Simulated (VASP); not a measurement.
# Co2Pd (P-3m1) in VASP: settings compared

Aim: see how the results for Co2Pd move with the level of theory and the settings. Levels: LDA, PBEsol. Tasks: single point.

Program: VASP 6.6.1. These are calculated values, not measurements. Logs are shortened: lines on timing, memory, paths and dates and some standing lists are left out, and cuts for length are marked.

## 1. The cell of the first run

It takes space group P-3m1 (No. 164, trigonal). The conventional cell has a = 2.655 Å, b = 2.655 Å, c = 6.361 Å, α = 90.00°, β = 90.00°, γ = 120.00°. Pd (site symmetry -3m) has 6 Pd at 2.66 Å and 6 Co at 2.70 Å within 3.5 Å. Within 3.2 Å of Co (site symmetry 3m) lie 9 Co at 2.45 to 2.66 Å and 3 Pd at 2.70 Å.

## 2. Single point, LDA, collinear spin, ferromagnetic start

INCAR reads:

```
SYSTEM = Co2Pd
PREC = Accurate
ENCUT = 520
EDIFF = 1E-7
ISMEAR = -1
SIGMA = 0.05
LREAL = .False.
LASPH = .True.
NELM = 150
ALGO = Normal
ISIF = 2
LWAVE = .False.
LCHARG = .False.
ISPIN = 2
MAGMOM = 0 2 2
LORBIT = 11
LMAXMIX = 4
GGA = CA
NBANDS = 25
```

KPOINTS reads:

```
regular mesh
0
Gamma
  12 12 4
  0 0 0
```

POSCAR reads:

```
Co2Pd
1.0
    2.6554007730      0.0000000000      0.0000000000
   -1.3277003866      2.2996445267      0.0000000000
    0.0000000000      0.0000000000      6.3611951799
Pd Co
1 2
Direct
    0.0000000000      0.0000000000      0.0000000000
    0.6666666667      0.3333333333      0.3497780000
    0.3333333333      0.6666666667      0.6502220000
```

Potentials or basis: VASP PAW LDA potentials, release 64 (Pd, Co).

Command:

```console
> cat potpaw_LDA.64/Pd/POTCAR potpaw_LDA.64/Co/POTCAR > POTCAR
> mpirun -np 1 vasp_std > vasp.out
```

OUTCAR:

```text
SYSTEM = Co2Pd
   PREC = Accurate
   ENCUT = 520
   EDIFF = 1E-7
   ISMEAR = -1
   LREAL = .False.
   LASPH = .True.
   NELM = 150
   ISIF = 2
   ISPIN = 2
   LORBIT = 11
   GGA = CA

 ion  position               nearest neighbor table
   1  0.000  0.000  0.000-   2 2.70   3 2.70   2 2.70   3 2.70   2 2.70   3 2.70
   2  0.667  0.333  0.350-   3 2.45   3 2.45   3 2.45   1 2.70   1 2.70   1 2.70
   3  0.333  0.667  0.650-   2 2.45   2 2.45   2 2.45   1 2.70   1 2.70   1 2.70

  LATTYP: Found a hexagonal cell.
 ALAT       =     2.6554007730
 C/A-ratio  =     2.3955687761

  Lattice vectors:

 A1 = (   2.6554007730,   0.0000000000,   0.0000000000)
 A2 = (  -1.3277003866,   2.2996445267,   0.0000000000)
 A3 = (   0.0000000000,   0.0000000000,   6.3611951799)

Analysis of symmetry for initial positions (statically):
=====================================================================
 Subroutine PRICEL returns:
 Original cell was already a primitive cell.

 Routine SETGRP: Setting up the symmetry group for a
 hexagonal supercell.

 Subroutine GETGRP returns: Found 12 space group operations
 (whereof 12 operations were pure point group operations)
 out of a pool of 24 trial point group operations.

The static configuration has the point symmetry D_3d.

Analysis of symmetry for dynamics (positions and initial velocities):
=====================================================================
 Subroutine PRICEL returns:
 Original cell was already a primitive cell.

 Routine SETGRP: Setting up the symmetry group for a
 hexagonal supercell.

 Subroutine GETGRP returns: Found 12 space group operations
 (whereof 12 operations were pure point group operations)
 out of a pool of 24 trial point group operations.

The dynamic configuration has the point symmetry D_3d.

Analysis of structural, dynamic, and magnetic symmetry:
=====================================================================
 Subroutine PRICEL returns:
 Original cell was already a primitive cell.

 Routine SETGRP: Setting up the symmetry group for a
 hexagonal supercell.

 Subroutine GETGRP returns: Found 12 space group operations
 (whereof 12 operations were pure point group operations)
 out of a pool of 24 trial point group operations.

The overall configuration has the point symmetry D_3d.

 Subroutine INISYM returns: Found 12 space group operations
 (whereof 12 operations are pure point group operations),
 and found     1 'primitive' translations

----------------------------------------------------------------------------------------

                                     Primitive cell

  volume of cell :      38.8445

  direct lattice vectors                    reciprocal lattice vectors
     2.655400773  0.000000000  0.000000000     0.376590988  0.217424908  0.000000000
    -1.327700387  2.299644527  0.000000000     0.000000000  0.434849816  0.000000000
     0.000000000  0.000000000  6.361195180     0.000000000  0.000000000  0.157203163

  length of vectors
     2.655400773  2.655400773  6.361195180     0.434849816  0.434849816  0.157203163

  position of ions in fractional coordinates (direct lattice)
     0.000000000  0.000000000  0.000000000
     0.666666667  0.333333333  0.349778000
     0.333333333  0.666666667  0.650222000

  ion indices of the primitive-cell ions
   primitive index   ion index
                 1           1
                 2           2
                 3           3

----------------------------------------------------------------------------------------

 KPOINTS: regular mesh

Automatic generation of k-mesh.
 Grid dimensions read from file:
 generate k-points for:   12   12    4

 Generating k-lattice:

  Cartesian coordinates                     Fractional coordinates (reciprocal lattice)
     0.031382582  0.018118742  0.000000000     0.083333333  0.000000000  0.000000000
     0.000000000  0.036237485  0.000000000     0.000000000  0.083333333  0.000000000
     0.000000000  0.000000000  0.039300791     0.000000000  0.000000000  0.250000000

  Length of vectors
     0.036237485  0.036237485  0.039300791

  Shift w.r.t. Gamma in fractional coordinates (k-lattice)
     0.000000000  0.000000000  0.000000000

 Subroutine IBZKPT returns following result:
 ===========================================

 Found     69 irreducible k-points:

 Following reciprocal coordinates:
            Coordinates               Weight
  0.000000  0.000000  0.000000      1.000000
  0.083333 -0.000000  0.000000      6.000000
  0.166667 -0.000000  0.000000      6.000000
  0.250000  0.000000  0.000000      6.000000
  0.333333  0.000000  0.000000      6.000000
  0.416667 -0.000000  0.000000      6.000000
[... 16 lines left out ...]
  0.166667 -0.000000  0.250000      6.000000
  0.000000  0.166667  0.250000      6.000000
 [... further k-points ...]
   k-points           NKPTS =     69   k-points in BZ     NKDIM =     69   number of bands    NBANDS=     25
   number of dos      NEDOS =    301   number of ions     NIONS =      3
   total plane-waves  NPLWV =  19200
   dimension x,y,z NGX =    20 NGY =   20 NGZ =   48
   dimension x,y,z NGXF=    40 NGYF=   40 NGZF=   96
   ions per type =               1   2
   NGX,Y,Z   is equivalent  to a cutoff of  12.52, 12.52, 12.54 a.u.
   NGXF,Y,Z  is equivalent  to a cutoff of  25.04, 25.04, 25.09 a.u.
 SYSTEM =  Co2Pd
   PREC   = accura    normal or accurate (medium, high low for compatibility)
   ISTART =      0    job   : 0-new  1-cont  2-samecut
   ICHARG =      2    charge: 1-file 2-atom 10-const
   ISPIN  =      2    spin polarized calculation?
   LNONCOLLINEAR =      F non collinear calculations
   LSORBIT =      F    spin-orbit coupling
   LASPH  =      T    aspherical Exc in radial PAW
   ENCUT  =  520.0 eV  38.22 Ry    6.18 a.u.   4.94  4.94 11.83*2*pi/ulx,y,z
   NELM   =    150;   NELMIN=  2; NELMDL= -5     # of ELM steps
   EDIFF  = 0.1E-06   stopping-criterion for ELM
   LREAL  =      F    real-space projection
   EDIFFG = 0.1E-05   stopping-criterion for IOM
   NSW    =      0    number of steps for IOM
   IBRION =     -1    ionic relax: 0-MD 1-quasi-New 2-CG
   NFREE  =      0    steps in history (QN), initial steepest desc. (CG)
   ISIF   =      2    stress and relaxation
   ISYM   =      2    0-nonsym 1-usesym 2-fastsym
   POTIM  = 0.5000    time-step for ionic-motion
   TEBEG  =    0.0;   TEEND  =   0.0 temperature during run
   PSTRESS=    0.0 pullay stress
   NELECT =      28.0000    total number of electrons
   NUPDOWN=      -1.0000    fix difference up-down
   EMIN   =  10.00;   EMAX   =-10.00  energy-range for DOS
   EFERMI =   0.00;   METHOD = LEGACY
   ISMEAR =    -1;   SIGMA  =   0.05  broadening in eV -4-tet -1-fermi 0-gaus
   EFERMI_NEDOS =   21; number of points for ismear=-14 and -15
   IALGO  =     38    algorithm
   IMIX   =      4    mixing-type and parameters
     AMIX     =   0.40;   BMIX     =  1.00
     AMIX_MAG =   1.60;   BMIX_MAG =  1.00
  volume/ion in A,a.u.               =      12.95        87.38
  Fermi-wavevector in a.u.,A,eV,Ry     =   1.467859  2.773851 29.315249  2.154610
  Thomas-Fermi vector in A             =   2.583426
   LORBIT       =     11    0 simple, 1 ext, 2 COOP (PROOUT), +10 PAW based schemes
   GGA     = CA    functional components
   LHFCALC =     F    Hartree Fock is set to
   AEXX    =    0.0000 exact exchange contribution
   IVDW    =     0    specifies the selected vdW correction
   LEPSILON=     F    determine dielectric tensor
   LRPA    =     F    only Hartree local field effects (RPA)
 spin polarized calculation
  energy-cutoff  :      520.00
  volume of cell :       38.84
 maximum number of plane-waves:      1068
   NGX =  9   NGY =  9   NGZ = 23

 number of electron      27.9999999 magnetization       3.6861189

 Free energy of the ion-electron system (eV)
  ---------------------------------------------------
  ext. energy  EPLUGINS =         0.00000000
  ---------------------------------------------------
  free energy    TOTEN  =       -22.16552216 eV

  energy without entropy =      -22.14313415  energy(sigma->0) =      -22.15432816

 E-fermi :   9.1054     XC(G=0): -13.2694

 val. band max:        9.0988110563   @ k =   0.1667   0.0833   0.2500
 cond. band min:       9.1142713451   @ k =   0.5000   0.0000   0.5000
 fundamental gap:      0.0154602888
 Fermi energy:         9.1054138805

 spin component 1

 k-point     1 :       0.0000    0.0000    0.0000
  band No.  band energies     occupation
      1       0.9823      1.00000
      2       3.2875      1.00000
      3       4.1830      1.00000
      4       5.9178      1.00000
      5       5.9178      1.00000
      6       6.2374      1.00000
[... 17 lines left out ...]
     24      31.1085      0.00000
     25      31.1204      0.00000
[... 621 lines left out ...]
      3       4.3885      1.00000
      4       5.5242      1.00000
      5       5.7923      1.00000
      6       5.9001      1.00000
[... 17 lines left out ...]
     24      28.1399      0.00000
     25      28.6544      0.00000

 [... further k-points ...]

 spin component 2

 k-point     1 :       0.0000    0.0000    0.0000
  band No.  band energies     occupation
      1       1.1270      1.00000
      2       3.4327      1.00000
      3       4.7059      1.00000
      4       6.0919      1.00000
      5       6.0919      1.00000
      6       6.5652      1.00000
[... 17 lines left out ...]
     24      31.4933      0.00000
     25      31.5062      0.00000
[... 621 lines left out ...]
      3       4.7383      1.00000
      4       5.7311      1.00000
      5       6.4572      1.00000
      6       6.7416      1.00000
[... 17 lines left out ...]
     24      28.3546      0.00000
     25      28.9334      0.00000

 [... further k-points ...]

------------------------ aborting loop because EDIFF is reached ----------------------------------------

  FORCE on cell =-STRESS in cart. coord.  units (eV):
  Direction    XX          YY          ZZ          XY          YZ          ZX
  --------------------------------------------------------------------------------------
  -------------------------------------------------------------------------------------
  Total       -4.9466947     -4.9466947     -4.8034553      0.0000000      0.0000000      0.0000000
  in kB     -204.0310116   -204.0310116   -198.1229679      0.0000000      0.0000000      0.0000000
  external PRESSURE =    -202.0616637 kB  Pullay stress =       0.0000000 kB

 VOLUME and BASIS-vectors are now :
 -----------------------------------------------------------------------------
  energy-cutoff  :      520.00
  volume of cell :       38.84
      direct lattice vectors                 reciprocal lattice vectors
     2.655400773  0.000000000  0.000000000     0.376590988  0.217424908  0.000000000
    -1.327700387  2.299644527  0.000000000     0.000000000  0.434849816  0.000000000
     0.000000000  0.000000000  6.361195180     0.000000000  0.000000000  0.157203163

 POSITION                                       TOTAL-FORCE (eV/Angst)
 -----------------------------------------------------------------------------------
      0.00000      0.00000      0.00000        -0.000000      0.000000      0.000000
      1.32770      0.76655      2.22501        -0.000000      0.000000      0.199702
     -0.00000      1.53310      4.13619         0.000000     -0.000000     -0.199702
 -----------------------------------------------------------------------------------
    total drift:                                0.000000     -0.000000     -0.000000

  FREE ENERGIE OF THE ION-ELECTRON SYSTEM (eV)
  ---------------------------------------------------
  free  energy   TOTEN  =       -22.1655221633 eV

  energy  without entropy=      -22.1431341495  energy(sigma->0) =      -22.15432816

 total charge

# of ion       s       p       d       tot
------------------------------------------
    1        0.539   0.552   8.480   9.571
    2        0.440   0.413   7.217   8.070
    3        0.440   0.413   7.217   8.070
--------------------------------------------------
tot          1.419   1.378  22.914  25.711

 magnetization (x)

# of ion       s       p       d       tot
------------------------------------------
    1       -0.010  -0.024   0.227   0.194
    2       -0.008  -0.023   1.785   1.754
    3       -0.008  -0.023   1.785   1.754
--------------------------------------------------
tot         -0.027  -0.070   3.798   3.701
```

It took 58 s on 1 thread of Intel Xeon 6975P-C (Granite Rapids), shared host; peak memory 0.22 GiB.

Results:

| Quantity | Value |
| --- | --- |
| Free energy | -22.1655 eV |
| Pressure | -20.2 GPa |
| Largest force | 0.200 eV/Å |
| Net moment | 3.69 μB per cell |
| Site moments | Pd +0.19; Co +1.75 μB |
| Valence electrons inside the program's atomic spheres | Pd 9.57; Co 8.07 |

Forces on the atoms (eV/Å):
```
Pd   0.000  0.000  0.000
Co   0.000  0.000  0.200
Co   0.000  0.000 -0.200
```

Stress tensor (GPa, compression positive):
```
-20.40   0.00   0.00
  0.00 -20.40   0.00
  0.00   0.00 -19.81
```

Caveat: the cell stands under tension.

## 3. Single point, LDA, collinear spin, ferromagnetic start

This run uses another cell than the first one, of 13.46 Å³/atom.

INCAR reads:

```
PREC = Accurate
ENCUT = 690
EDIFF = 1E-6
ISMEAR = -1
SIGMA = 0.05
LREAL = F
LASPH = T
NELM = 200
ALGO = Normal
ISIF = 2
LWAVE = F
LCHARG = F
ISPIN = 2
MAGMOM = 0 2 2
LORBIT = 11
LMAXMIX = 4
NBANDS = 37
GGA_COMPAT = F
```

KPOINTS reads:

```
Automatic mesh
0
Gamma
  12 12 4
```

POSCAR reads:

```
Co2Pd
1.0
    2.6896677883      0.0000000000      0.0000000000
   -1.3448338942      2.3293206324      0.0000000000
    0.0000000000      0.0000000000      6.4432841717
Pd Co
1 2
Direct
    0.0000000000      0.0000000000      0.0000000000
    0.6666666667      0.3333333333      0.3497780000
    0.3333333333      0.6666666667      0.6502220000
```

Potentials or basis: VASP PAW LDA potentials, release 64 (Pd_sv_GW, Co_sv).

Command:

```console
> cat potpaw_LDA.64/Pd_sv_GW/POTCAR potpaw_LDA.64/Co_sv/POTCAR > POTCAR
> mpirun -np 1 vasp_std > vasp.out
```

OUTCAR:

```text
PREC = Accurate
   ENCUT = 690
   EDIFF = 1E-6
   ISMEAR = -1
   LREAL = F
   LASPH = T
   NELM = 200
   ISIF = 2
   ISPIN = 2
   LORBIT = 11

 ion  position               nearest neighbor table
   1  0.000  0.000  0.000-
   2  0.667  0.333  0.350-   3 2.48   3 2.48   3 2.48
   3  0.333  0.667  0.650-   2 2.48   2 2.48   2 2.48

  LATTYP: Found a hexagonal cell.
 ALAT       =     2.6896677883
[... 2145 lines left out ...]
  energy-cutoff  :      690.00
  volume of cell :       40.37
      direct lattice vectors                 reciprocal lattice vectors
     2.689667788  0.000000000  0.000000000     0.371793128  0.214654862  0.000000000
    -1.344833894  2.329320632  0.000000000     0.000000000  0.429309725  0.000000000
     0.000000000  0.000000000  6.443284172     0.000000000  0.000000000  0.155200356

 POSITION                                       TOTAL-FORCE (eV/Angst)
 -----------------------------------------------------------------------------------
      0.00000      0.00000      0.00000         0.000000      0.000000      0.000000
      1.34483      0.77644      2.25372         0.000000      0.000000      0.239196
     -0.00000      1.55288      4.18957        -0.000000      0.000000     -0.239196
 -----------------------------------------------------------------------------------
    total drift:                                0.000000     -0.000000      0.000000

  FREE ENERGIE OF THE ION-ELECTRON SYSTEM (eV)
  ---------------------------------------------------
  free  energy   TOTEN  =       -20.6080790416 eV

  energy  without entropy=      -20.5841174276  energy(sigma->0) =      -20.59609823

 total charge

# of ion       s       p       d       f       tot
--------------------------------------------------
    1        2.175   6.104   7.367   0.012  15.657
    2        2.217   6.077   6.681   0.000  14.975
    3        2.217   6.077   6.681   0.000  14.975
--------------------------------------------------
tot          6.610  18.258  20.728   0.012  45.607

 magnetization (x)

# of ion       s       p       d       f       tot
--------------------------------------------------
    1       -0.003  -0.009   0.239  -0.000   0.227
    2       -0.002  -0.005   1.806   0.000   1.799
    3       -0.002  -0.005   1.806   0.000   1.799
--------------------------------------------------
tot         -0.008  -0.019   3.851  -0.000   3.824
```

OSZICAR:

```text
N       E                     dE             d eps       ncg     rms          rms(c)
DAV:   1     0.119901719601E+04    0.11990E+04   -0.33322E+04 14028   0.484E+03
DAV:   2     0.115667932602E+03   -0.10833E+04   -0.10425E+04 15263   0.133E+03
DAV:   3    -0.188993518444E+02   -0.13457E+03   -0.12984E+03 15831   0.431E+02
DAV:   4    -0.251602502795E+02   -0.62609E+01   -0.61908E+01 15820   0.839E+01
DAV:   5    -0.255875933565E+02   -0.42734E+00   -0.42716E+00 16775   0.258E+01    0.426E+01
DAV:   6    -0.296024524981E+02   -0.40149E+01   -0.11541E+02 15912   0.126E+02    0.409E+01
DAV:   7    -0.213872479879E+02    0.82152E+01   -0.20752E+01 16832   0.120E+02    0.160E+01
DAV:   8    -0.209086365035E+02    0.47861E+00   -0.75628E+00 13443   0.581E+01    0.148E+01
DAV:   9    -0.207543530756E+02    0.15428E+00   -0.19244E+00 19280   0.212E+01    0.800E+00
DAV:  10    -0.206268628138E+02    0.12749E+00   -0.31144E-01 17990   0.793E+00    0.198E+00
DAV:  11    -0.206215301347E+02    0.53327E-02   -0.26669E-01 18352   0.730E+00    0.160E+00
DAV:  12    -0.206086118862E+02    0.12918E-01   -0.41689E-02 18622   0.307E+00    0.457E-01
DAV:  13    -0.206080696986E+02    0.54219E-03   -0.48252E-03 18312   0.847E-01    0.174E-01
DAV:  14    -0.206080779936E+02   -0.82950E-05   -0.32229E-04 15727   0.247E-01    0.798E-02
DAV:  15    -0.206080816552E+02   -0.36616E-05   -0.34229E-05 19077   0.100E-01    0.288E-02
DAV:  16    -0.206080803560E+02    0.12992E-05   -0.25409E-06  8692   0.371E-02    0.152E-02
DAV:  17    -0.206080788962E+02    0.14599E-05   -0.46123E-06  9983   0.381E-02    0.268E-03
DAV:  18    -0.206080790416E+02   -0.14548E-06   -0.87495E-07  6899   0.194E-02
   1 F= -.20608079E+02 E0= -.20596098E+02  d E =-.239616E-01  mag=     3.7677
```

stdout:

```text
POSCAR found type information on POSCAR PdCo
 POSCAR found :  2 types and       3 ions
 scaLAPACK will be used
 LDA part: xc-table for (Slater(with rela. corr.)+CA(PZ))
 , standard interpolation
 POSCAR, INCAR and KPOINTS ok, starting setup
 FFT: planning ... GRIDC
 FFT: planning ... GRID_SOFT
 FFT: planning ... GRID
 WAVECAR not read
 entering main loop
```

Run time: 4.4 min. Hardware: 1 thread of AMD EPYC 9R45 (Zen 5), shared host; peak memory 0.32 GiB.

What came out:

| Quantity | Value |
| --- | --- |
| Free energy | -20.6081 eV |
| Pressure | -25.1 GPa |
| Largest force | 0.239 eV/Å |
| Net moment | 3.77 μB per cell |
| Site moments | Pd +0.23; Co +1.80 μB |
| Valence electrons inside the program's atomic spheres | Pd 15.66; Co 14.97 |

Forces on the atoms (eV/Å):
```
Pd   0.000  0.000  0.000
Co   0.000  0.000  0.239
Co   0.000  0.000 -0.239
```

Levels at points of the mesh, in eV from the Fermi level:
Spin up:
```csv
k point,band 24,band 25,band 26,band 27,band 28,band 29,band 30,band 31,band 32,band 33
"(0.00, 0.00, 0.00)",-1.82,-1.54,-1.54,-1.07,-1.07,-1.01,-1.01,10.15,10.44,17.58
"(0.50, 0.00, 0.00)",-0.94,-0.57,-0.57,-0.01,1.56,1.84,2.54,6.03,7.03,9.00
"(0.00, 0.00, 0.50)",-1.61,-1.61,-1.50,-1.50,-0.63,-0.63,0.36,5.84,15.88,17.48
"(0.50, 0.00, 0.50)",-0.99,-0.85,-0.73,-0.02,0.01,2.26,2.61,5.63,9.24,10.75
```
Spin down:
| k point | band 20 | band 21 | band 22 | band 23 | band 24 | band 25 | band 26 | band 27 | band 28 | band 29 |
| --- | --- | --- | --- | --- | --- | --- | --- | --- | --- | --- |
| (0.00, 0.00, 0.00) | -1.43 | -1.25 | -0.81 | -0.81 | -0.46 | -0.39 | -0.39 | 0.24 | 0.24 | 0.70 |
| (0.50, 0.00, 0.00) | -1.25 | -0.76 | -0.66 | 0.13 | 0.83 | 0.84 | 0.90 | 1.05 | 2.36 | 2.51 |
| (0.00, 0.00, 0.50) | -1.31 | -0.80 | -0.80 | -0.77 | -0.64 | -0.64 | 0.17 | 0.17 | 0.52 | 0.88 |
| (0.50, 0.00, 0.50) | -0.60 | -0.41 | -0.35 | 0.14 | 0.24 | 0.57 | 0.73 | 0.84 | 0.97 | 3.04 |

Caveat: the cell stands under tension.

[end of part 1 of 2]
